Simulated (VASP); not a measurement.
The cell holds one Al (fcc) (110) slab, with vacuum along c, ions free to move until forces fall under 0.03 eV/Å, no reconstruction beyond this cell, dipole correction on.

Data:

```yaml
crystal:
  lattice:
    - [2.85372, 0.00000, 0.00000]
    - [0.00000, 4.03577, 0.00000]
    - [0.00000, 0.00000, 29.21587]
  atoms:
    - { symbol: Al, position: [0.00000, 0.00000, 0.28156] }
    - { symbol: Al, position: [0.50000, 0.50000, 0.32738] }
    - { symbol: Al, position: [0.00000, 0.00000, 0.37761] }
    - { symbol: Al, position: [0.50000, 0.50000, 0.42538] }
    - { symbol: Al, position: [0.00000, 0.00000, 0.47646] }
    - { symbol: Al, position: [0.50000, 0.50000, 0.52354] }
    - { symbol: Al, position: [0.00000, 0.00000, 0.57462] }
    - { symbol: Al, position: [0.50000, 0.50000, 0.62239] }
    - { symbol: Al, position: [0.00000, 0.00000, 0.67262] }
    - { symbol: Al, position: [0.50000, 0.50000, 0.71844] }
```

Level of theory: PBE GGA, VASP's PBE PAW potentials (set 64) (plane waves; VASP). Settings: 400 eV cut-off, 10×7×1 Γ-centred mesh, first-order Methfessel-Paxton smearing of 0.10 eV, potentials Al.

Slab and bulk use different k-meshes, so the surface energy is good to a few per cent at best.

```
Item                                                        Result
------------------------  ----------------------------------------
surface energy                                           0.99 J/m²
work function                                              4.12 eV
band gap (on the k-mesh)  none (metal, semimetal or under 0.01 eV)
```

Measured: work function 4.23 eV (computed value off by -0.11 eV), as given by Abhirup Patra et al., Proceedings of the National Academy of Sciences (2017), arXiv:1702.08515.

The cell is a thin slab with vacuum, built from Al (fcc): (110) face.
